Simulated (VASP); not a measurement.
Tb3Ag:

```
CELL_PARAMETERS angstrom
4.80026 0.00000 0.00000
0.00000 4.80026 0.00000
0.00000 0.00000 4.80026
ATOMIC_POSITIONS crystal
Tb 0.50000 0.50000 0.00000
Tb 0.50000 0.00000 0.50000
Tb 0.00000 0.50000 0.50000
Ag 0.00000 0.00000 0.00000
```

The cell comes from a database or a generator and needn't be the stable form of this composition.

```yaml
Program: VASP 6.6.1
Task: single point
Functional: PBE
Potentials_or_basis: VASP PAW PBE potentials, release 64 (Tb, Ag)
Cutoff: 520 eV
k_mesh: 6 × 6 × 6
Occupations: fermi-dirac, width 0.05 eV
Spin: collinear spin, ferromagnetic start
Starting_moments: "[6.0, 6.0, 6.0, 0.0] μB"
```

On this cell: pressure 0.4 GPa; largest force zero by symmetry; net moment 18.28 μB per cell; site moments Tb +5.76; Ag +0.02 μB; band gap on the k mesh none (metal or under the smearing width).

The same run follows on a disturbed copy (atoms moved at random, drawn with an rms of 0.05 Å):

```
CELL_PARAMETERS angstrom
4.80026 0.00000 0.00000
0.00000 4.80026 0.00000
0.00000 0.00000 4.80026
ATOMIC_POSITIONS crystal
Tb 0.50635 0.50683 0.00552
Tb 0.49442 0.99636 0.50376
Tb 0.99372 0.49664 0.50418
Ag 0.00401 0.99427 0.99990
```

**Question.** What does the disturbed cell give?

**Answer.** The energy (extrapolated to zero smearing) moves by +1.9 meV/atom; pressure 0.5 GPa; largest force 0.195 eV/Å; net moment 18.28 μB per cell; site moments Tb +5.76; Ag +0.02 μB; band gap on the k mesh none (metal or under the smearing width).

Forces on the atoms (eV/Å):
```
Tb  -0.104 -0.107 -0.052
Tb  -0.043  0.125  0.012
Tb   0.187 -0.055  0.009
Ag  -0.040  0.037  0.030
```

Caveats: the magnetic or orbital state may not be the lowest; spin-orbit coupling is left out, which moves the levels of the heavy elements; without U or exact exchange the f levels are misplaced, which can close gaps and shift moments and volumes.

Of two timed runs behind this (PBE single point; inputs of 4 atoms), the shorter took 15 min of wall time and the longer 72 min, on one MPI rank of Intel Xeon 6975P-C (Granite Rapids) or Intel Xeon Platinum 8488C (Sapphire Rapids). Launch command: `mpirun -np 1 vasp_std > vasp.out`. The hosts were shared with other jobs.
